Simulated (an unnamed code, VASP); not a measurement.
## HfRu in two plane-wave programs

One calculation is typed for both programs; each brings its own data sets. How far apart do they land? The cell is taken from a series of runs on this material, whose earlier steps may have relaxed, scaled, displaced or heated it; both programs get it as it stands.

Calculated with the unnamed code; plane waves, with VASP 6.6.1 beside it; PBEsol.

## 1. Starting point

The structure is cubic, space group Pm-3m (No. 221). Conventional cell: a = 3.176 Å, b = 3.176 Å, c = 3.176 Å, α = 90.00°, β = 90.00°, γ = 90.00°. Nearest to Hf lie 8 Ru at 2.75 Å. Nearest to Ru lie 8 Hf at 2.75 Å. Farther neighbours are not listed.

Coordinates:

```xyz
2
Lattice="3.1762 0.0000 0.0000 0.0000 3.1762 0.0000 0.0000 0.0000 3.1762" Properties=species:S:1:pos:R:3 pbc="T T T"
Hf    0.0000    0.0000    0.0000
Ru    1.5881    1.5881    1.5881
```

## 2. VASP: single point, PBEsol, pair 1

With cell and atoms fixed, the geometry can't cause a difference; cores, projectors, grids and the points listed under the comparison can.

Lines of VASP's logs that name or quote its potential files are left out.

INCAR reads:

```
SYSTEM = HfRu
PREC = Accurate
ENCUT = 500
EDIFF = 1E-06
NELM = 120
ISMEAR = 1
SIGMA = 0.2
LREAL = .FALSE.
ALGO = Normal
GGA = PS
NBANDS = 18
LASPH = .TRUE.
LORBIT = 11
LWAVE = .FALSE.
LCHARG = .FALSE.
ISIF = 2
GGA_COMPAT = .FALSE.
```

POSCAR reads:

```
HfRu
1.0
    3.1761858577      0.0000000000      0.0000000000
    0.0000000000      3.1761858577      0.0000000000
    0.0000000000      0.0000000000      3.1761858577
Hf Ru
1 1
Direct
    0.0000000000      0.0000000000      0.0000000000
    0.5000000000      0.5000000000      0.5000000000
```

KPOINTS reads:

```
Automatic mesh
0
Gamma
16 16 16
0 0 0
```

PAW data sets: Hf_pv and Ru_pv (PBE family, release 64).

On the command line:

```bash
$ mpirun -np 1 vasp_std
```

Numbers of over 12 decimals in the logs are rounded to 6 here.

What it wrote:

```text
[banner, memory and clock lines left out]
running    1 mpi-ranks, on    1 nodes
 distrk:  each k-point on    1 cores,    1 groups
 distr:  one band on    1 cores,    1 groups

 POSCAR found type information on POSCAR HfRu
 POSCAR found :  2 types and       2 ions
|                                                                             |
|               ----> ADVICE to this user running VASP <----                  |
|                                                                             |
|     You enforced a specific xc type in the INCAR file but a different       |
|     [... a line on the potential file left out ...]
|     I HOPE YOU KNOW WHAT YOU ARE DOING!                                     |
|                                                                             |

 LDA part: xc-table for (Slater+PW92), standard interpolation
 POSCAR, INCAR and KPOINTS ok, starting setup
 FFT: planning ... GRIDC
 FFT: planning ... GRID_SOFT
 FFT: planning ... GRID
 WAVECAR not read
 entering main loop
       N       E                     dE             d eps       ncg     rms          rms(c)
DAV:   1     0.159329959769E+03    0.15933E+03   -0.14156E+04  5964   0.133E+03
DAV:   2    -0.192453022392E+02   -0.17858E+03   -0.17526E+03  6814   0.369E+02
DAV:   3    -0.231694931354E+02   -0.39242E+01   -0.38973E+01  6862   0.504E+01
DAV:   4    -0.232019963804E+02   -0.32503E-01   -0.32488E-01  6896   0.460E+00
DAV:   5    -0.232024864618E+02   -0.49008E-03   -0.49006E-03  6828   0.498E-01    0.691E+01
DAV:   6    -0.225318070582E+02    0.67068E+00   -0.30311E+00  6146   0.127E+01    0.339E+01
DAV:   7    -0.228901905391E+02   -0.35838E+00   -0.69635E+00  6326   0.132E+01    0.244E+01
DAV:   8    -0.222395721126E+02    0.65062E+00   -0.38848E+00  6266   0.115E+01    0.338E+00
DAV:   9    -0.222369037591E+02    0.26684E-02   -0.64243E-02  6270   0.209E+00    0.276E+00
DAV:  10    -0.222366513636E+02    0.25240E-03   -0.74061E-04  7258   0.202E-01    0.354E-01
DAV:  11    -0.222366444572E+02    0.69064E-05   -0.18981E-04  6434   0.863E-02    0.181E-01
DAV:  12    -0.222366358473E+02    0.86098E-05   -0.32567E-05  6452   0.401E-02    0.208E-02
DAV:  13    -0.222366358922E+02   -0.44909E-07   -0.18706E-06  5644   0.103E-02
   1 F= -.22236636E+02 E0= -.22236786E+02  d E =0.448991E-03
```

From OUTCAR (step 2):

```text
ion  position               nearest neighbor table
   1  0.000  0.000  0.000-   2 2.75   2 2.75   2 2.75   2 2.75   2 2.75   2 2.75   2 2.75   2 2.75

  LATTYP: Found a simple cubic cell.
 ALAT       =     3.1761858577

 Subroutine GETGRP returns: Found 48 space group operations
 (whereof 48 operations were pure point group operations)

The static configuration has the point symmetry O_h .

 Found    165 irreducible k-points:

   k-points           NKPTS =    165   k-points in BZ     NKDIM =    165   number of bands    NBANDS=     18

   dimension x,y,z NGX =    24 NGY =   24 NGZ =   24
   dimension x,y,z NGXF=    48 NGYF=   48 NGZF=   48

   ENCUT  =  500.0 eV  36.75 Ry    6.06 a.u.   5.79  5.79  5.79*2*pi/ulx,y,z

   NELECT =      24.0000    total number of electrons

 k-points in reciprocal lattice and weights: Automatic mesh
   0.00000000  0.00000000  0.00000000       0.000
   0.06250000  0.00000000  0.00000000       0.001
   0.12500000  0.00000000  0.00000000       0.001
   0.18750000  0.00000000  0.00000000       0.001
   0.25000000  0.00000000  0.00000000       0.001
   0.31250000  0.00000000  0.00000000       0.001
   0.37500000  0.00000000  0.00000000       0.001
   0.43750000  0.00000000  0.00000000       0.001
   0.50000000  0.00000000  0.00000000       0.001
[...]
0.50000000  0.50000000  0.43750000       0.001
   0.50000000  0.50000000  0.50000000       0.000

 average (electrostatic) potential at core
       1 -32.7436       2 -70.4931

 E-fermi :   9.0316

 k-point     1 :       0.0000    0.0000    0.0000
  band No.  band energies     occupation
    ...
      8       3.7093      2.00000
      9       3.7093      2.00000
     10       7.2875      2.00000
     11       7.2875      2.00000
     12       7.2875      2.00000
     13      11.2204     -0.00000
     14      11.2204     -0.00000
     15      15.0596      0.00000
     16      15.0596      0.00000
     17      15.0596      0.00000
    ...

 k-point     2 :       0.0625    0.0000    0.0000
  band No.  band energies     occupation
    ...
      8       3.7515      2.00000
      9       3.7796      2.00000
     10       7.2766      2.00000
     11       7.2766      2.00000
     12       7.3120      2.00000
     13      11.1110     -0.00000
     14      11.2572     -0.00000
     15      14.6256      0.00000
     16      14.6256      0.00000
     17      14.9971      0.00000
    ...

 k-point     3 :       0.1250    0.0000    0.0000
  band No.  band energies     occupation
    ...
      8       3.8769      2.00000
      9       3.9812      2.00000
     10       7.2478      2.00000
     11       7.2478      2.00000
     12       7.3833      2.00000
     13      10.7997     -0.00000
     14      11.3545     -0.00000
     15      13.7804      0.00000
     16      13.7804      0.00000
     17      14.8190      0.00000
    ...

  Total        1.1382833      1.1382833      1.1382833      0.0000000      0.0000000      0.0000000
  in kB       56.9171613     56.9171613     56.9171613      0.0000000      0.0000000      0.0000000
  external PRESSURE =      56.9171613 kB  Pullay stress =       0.0000000 kB

  energy-cutoff  :      500.00
  volume of cell :       32.04
      direct lattice vectors                 reciprocal lattice vectors
     3.176185858  0.000000000  0.000000000     0.314843037  0.000000000  0.000000000
     0.000000000  3.176185858  0.000000000     0.000000000  0.314843037  0.000000000
     0.000000000  0.000000000  3.176185858     0.000000000  0.000000000  0.314843037

 POSITION                                       TOTAL-FORCE (eV/Angst)
 -----------------------------------------------------------------------------------
      0.00000      0.00000      0.00000         0.000000      0.000000      0.000000
      1.58809      1.58809      1.58809         0.000000      0.000000      0.000000
 -----------------------------------------------------------------------------------
    total drift:                                0.000000     -0.000000     -0.000000

  FREE ENERGIE OF THE ION-ELECTRON SYSTEM (eV)
  ---------------------------------------------------
  free  energy   TOTEN  =       -22.2366358922 eV

  energy  without entropy=      -22.2370848827  energy(sigma->0) =      -22.23678556

 total charge
# of ion       s       p       d       tot
------------------------------------------
    1        0.421   6.611   1.646   8.678
    2        0.394   6.245   6.153  12.792
--------------------------------------------------
tot          0.815  12.856   7.799  21.469

[... 3 further parts left out ...]
```

The run ends at a pressure of 5.69 GPa.

## 3. The unnamed code: single point, PBEsol, pair 1

The unnamed code runs on its PAW soft_1 files.

The same cell, functional, mesh and smearing now go to the unnamed code, which takes its cutoff from its data sets.

input.yaml reads:

```yaml
crystal:
  lattice:
    - [3.1761858577, 0.0, 0.0]
    - [0.0, 3.1761858577, 0.0]
    - [0.0, 0.0, 3.1761858577]
  atoms:
    - { symbol: Hf, position: [0.0, 0.0, 0.0] }
    - { symbol: Ru, position: [0.5, 0.5, 0.5] }
kpoints:
  mp_grid: { grid: [16, 16, 16] }
hamiltonian:
  xc: pbesol
  pseudopotentials: { kind: paw, paw: { folder: soft_1 }, xc_functional: pbe }
scf:
  occupations: { method: methfessel_paxton, width: 0.2 }
output:
  forces: true
  stress: true
  eigenvalues: true
```

On the command line:

```bash
$ dft run input.yaml --threads 4 --pin off --max-ram 10240MiB --backend cpu --events-out ev --progress --plain --runs-dir out
```

What it wrote:

```text
Engine: dft, aarch64-unknown-linux-gnu
Pseudopotentials: kind: paw
Pseudopotential: Hf, paw, valence charge 26, recommended cutoff 420 eV (normal), soft_1/Hf.paw
Pseudopotential: Ru, paw, valence charge 16, recommended cutoff 420 eV (normal), soft_1/Ru.paw
Functional definition: PBEsol
  exchange = pbesol_x
  correlation = pbesol_c
Crystal: 2 atoms, lattice volume = 32.042 Å³
Basis set: ecut = 420 eV, 619 PW (Γ), exchange–correlation on 48×48×48 points (8 copies of the dense FFT grid, shifted against one another)
Bands: 26, of which v1, the nominal top of the filled ones, is band 21 counted from 1 (20 counted from 0)
Symmetry: 48 space group operations
Space group: Pm-3m (ITA 221), of the structure as read, at distance tolerance 3.2e-5 Å
k-points: 165 of 4096
Non-local potential: Hf, projectors of the file, l = 0: 3, l = 1: 2, l = 2: 2, l = 3: 3
Non-local potential: Ru, projectors of the file, l = 0: 3, l = 1: 2, l = 2: 2, l = 3: 1
PAW form: soft (Blöchl's): semilocal exchange-correlation on the pseudo side does not see the compensation charge
PAW frozen core: Hf, regenerated for the run's functional, and the local potential with it (the file was generated under x = pbe(κ = 0.804, μ = 0.219515), c = pbe(β = 0.066725))
PAW frozen core: Ru, regenerated for the run's functional, and the local potential with it (the file was generated under x = pbe(κ = 0.804, μ = 0.219515), c = pbe(β = 0.066725))
PAW one-centre angular grid: Hf, 590 points (default); XC on 64 Gauss nodes
PAW one-centre angular grid: Ru, 590 points (default); XC on 64 Gauss nodes
Initial density: superposition of atomic densities (chi_scale 0.1, normalization cell, long waves kept (reshape's long-wave potential 0.00 eV rms))
Initial wavefunctions: pseudopotential atomic-orbital guess
Functional: x = pbesol(κ = 0.804, μ = 0.123457), c = pbesol(β = 0.046)
SCF iter   1: F=—  HF=-21423.897233 eV  |F-HF|=—  |Δ(HF+E_count)|=         —  Δρ=3.08e-1  dr2=5.27e1  ethr=3.10e-3  ⟨swp⟩=4.8  Hψ=16435  notcnv=0
preconditioner: auto → Kerker (q_TF=auto, 2.854 Å⁻¹)  [metal: Δε(μ)=0.007 eV  Ē_g=20.834 eV  σ=0.200 eV  W_gap=0.03  n_scr=18 (ndim 8)  ℏωp=40.4 eV  f_vac=0.000  D(μ)=1.11/eV (n_scr^D=6)]
SCF iter   2: F=—  HF=-21418.922861 eV  |F-HF|=—  |Δ(HF+E_count)|=    4.97e0  S|Δr|=    0.00e0  Δρ=1.67e-1  dr2=1.59e1  ethr=3.10e-3  ⟨swp⟩=2.0  Hψ=9467  notcnv=0  defer=93
SCF iter   3: F=—  HF=-21416.981026 eV  |F-HF|=—  |Δ(HF+E_count)|=    1.94e0  S|Δr|=    0.00e0  Δρ=2.62e-2  dr2=2.41e-1  ethr=3.10e-3  ⟨swp⟩=3.0  Hψ=9128  notcnv=0  defer=94
SCF iter   4: F=—  HF=-21416.870888 eV  |F-HF|=—  |Δ(HF+E_count)|=   1.10e-1  S|Δr|=    0.00e0  Δρ=1.63e-2  dr2=7.16e-2  ethr=5.73e-4  ⟨swp⟩=2.3  Hψ=9715  notcnv=0  defer=65
SCF iter   5: F=—  HF=-21416.849118 eV  |F-HF|=—  |Δ(HF+E_count)|=   2.18e-2  S|Δr|=    0.00e0  Δρ=6.79e-3  dr2=2.08e-2  ethr=1.70e-4  ⟨swp⟩=2.0  Hψ=7397  notcnv=0  defer=65
SCF iter   6: F=—  HF=-21416.846905 eV  |F-HF|=—  |Δ(HF+E_count)|=   2.21e-3  S|Δr|=    0.00e0  Δρ=1.62e-3  dr2=7.59e-4  ethr=4.96e-5  ⟨swp⟩=1.8  Hψ=4671  notcnv=0  defer=65
SCF iter   7: F=—  HF=-21416.846622 eV  |F-HF|=—  |Δ(HF+E_count)|=   2.83e-4  S|Δr|=    0.00e0  Δρ=1.84e-4  dr2=6.27e-6  ethr=1.81e-6  ⟨swp⟩=2.0  Hψ=6743  notcnv=0  defer=65
SCF iter   8: F=—  HF=-21416.846619 eV  |F-HF|=—  |Δ(HF+E_count)|=   3.53e-6  S|Δr|=    0.00e0  Δρ=8.03e-5  dr2=1.87e-6  ethr=1.49e-8  ⟨swp⟩=2.3  Hψ=7038  notcnv=0  defer=65
SCF iter   9: F=—  HF=-21416.846617 eV  |F-HF|=—  |Δ(HF+E_count)|=   1.14e-6  S|Δr|=    0.00e0  Δρ=2.20e-5  dr2=1.27e-7  ethr=4.45e-9  ⟨swp⟩=2.3  Hψ=7008  notcnv=0  defer=65
SCF iter  10: F=-21416.846617 eV  HF=-21416.846617 eV  |F-HF|=2.87e-9  |Δ(HF+E_count)|=   3.66e-8  S|Δr|=    0.00e0  Δρ=3.96e-6  dr2=4.40e-9  ethr=2.38e-10  ⟨swp⟩=7.9  Hψ=21140  notcnv=0
SCF 1 converged in 10 iterations: F = -21416.846617 eV  dr2 = 4.40e-9
  greatest PAW one-centre occupation: 1.000 electrons in one spin orbital (limit 2), on the Ru atom at site 1 (counted from 0), in its partial waves of l = 0
SCF converged after 10 iterations
Stability not checked: this state was not tested for a lower state beside it, because cold or Methfessel-Paxton smearing, or corrected tetrahedra, fill the levels in a way that the test cannot read (fill_not_monotonic; see scf.lower_state_search)
Free energy (F): -21416.846617 eV
Harris-Foulkes:  -21416.846617 eV  (|F-HF|=2.87e-9)
Internal energy: -21416.846984 eV  (E = F + TS)
E sigma→0 (E₀):  -21416.846709 eV
Entropy (-TS):   0.000366 eV (0.183 meV/atom)
Fermi energy:    22.712211 eV
--- Per-component energies (eV) ---
  E_band       = 45.062554
  E_kinetic    = 874.621567
  E_local      = -7142.678456  (includes V_loc(G=0)·N_el)
  E_nonlocal   = 483.439032
  E_hartree    = 3327.987604
  E_xc         = -436.062269
  E_vxc        = -472.177373  (∫ρ·V_xc dr)
  E_paw        = -11018.941636  (= ΣΔE_a)
  E_vpaw       = -354.116579  (= ΣTr[D̂ρ^β])
  E_aug_tail   = 0.000720  (compensation charges beyond the density's cutoff)
  E_ewald      = -7506.717899
  E_core_change = 1.504353  (= ΣΔE_core)
  E_smearing   = 0.000366  (= −TS)
  E_closure    = -0.000000  (closes the sum)
  Σ components = -21416.846617   (vs F -21416.846617, Δ=0.00e0)
--- Forces (eV/Å), atoms counted from 1 ---
  atom   1  Hf    -0.00000000    -0.00000000    -0.00000000
  atom   2  Ru     0.00000000     0.00000000     0.00000000
  max |Σ_I F_I| component: 1.63e-29 eV/Å
--- Stress (GPa, compression-positive) ---
        6.908154       0.000000       0.000000
        0.000000       6.908154       0.000000
        0.000000       0.000000       6.908154
  P = ⅓ Tr σ = 6.9082 GPa (69.082 kbar)
--- Band table (eV; the first three rows and the last of 165) ---
  k-point 0: bands = [... 17 lower, 17.3816, 20.9575, 20.9575, 20.9575, 24.8872, 24.8872, 28.7208, 28.7208, ... 1 higher]
  k-point 1: bands = [... 17 lower, 17.4521, 20.9478, 20.9478, 20.9832, 24.7789, 24.9242, 28.2907, 28.2907, ... 1 higher]
  k-point 2: bands = [... 17 lower, 17.6541, 20.9222, 20.9222, 21.0581, 24.4705, 25.0219, 27.4503, 27.4503, ... 1 higher]
  k-point 164: bands = [... 17 lower, 19.6180, 20.7450, 20.7450, 20.7450, 22.8190, 22.8190, 29.3504, 29.3504, ... 1 higher]
```

The job ended after 2.9 s (4 threads of Arm Neoverse V1, shared host; peak memory 0.42 GiB).

In the SCF lines HF is the Harris–Foulkes energy and dr2 the Hartree energy of the density residual, in eV; the loop may stop once dr2 is under the threshold and the program's other checks hold. Hψ counts applications of the Hamiltonian.

The run ends at a pressure of 6.91 GPa.

## 4. Comparison

Known differences besides the potentials themselves: the data sets hold 42 valence electrons in the unnamed code (on its PAW soft_1 files) and 24 in VASP; the cutoff is 420 eV in the unnamed code and 500 eV in VASP; the unnamed code makes its cores anew for this functional, VASP keeps those of its PBE data sets. Total energies have different zeros and are not compared.

Both answers:

| quantity | unnamed code | VASP | difference |
| --- | --- | --- | --- |
| pressure (GPa) | 6.91 | 5.69 | +1.22 |

(Part 1 of 2 ends here.)

[Lines on the potential files, build, host, timing and source positions are cut from VASP's logs without a mark.]

[Logs are printed without paths, hosts, clocks, repeated set-up lines and the standing remarks that a program may print on its own settings, such as how far it seeks lower states.]

[Hosts, paths, dates, database ids (printed as entryN), source tags and the programs' standing remarks are cut or masked in the printed files.]

[VASP runs that did not converge can be left out without a line of their own.]
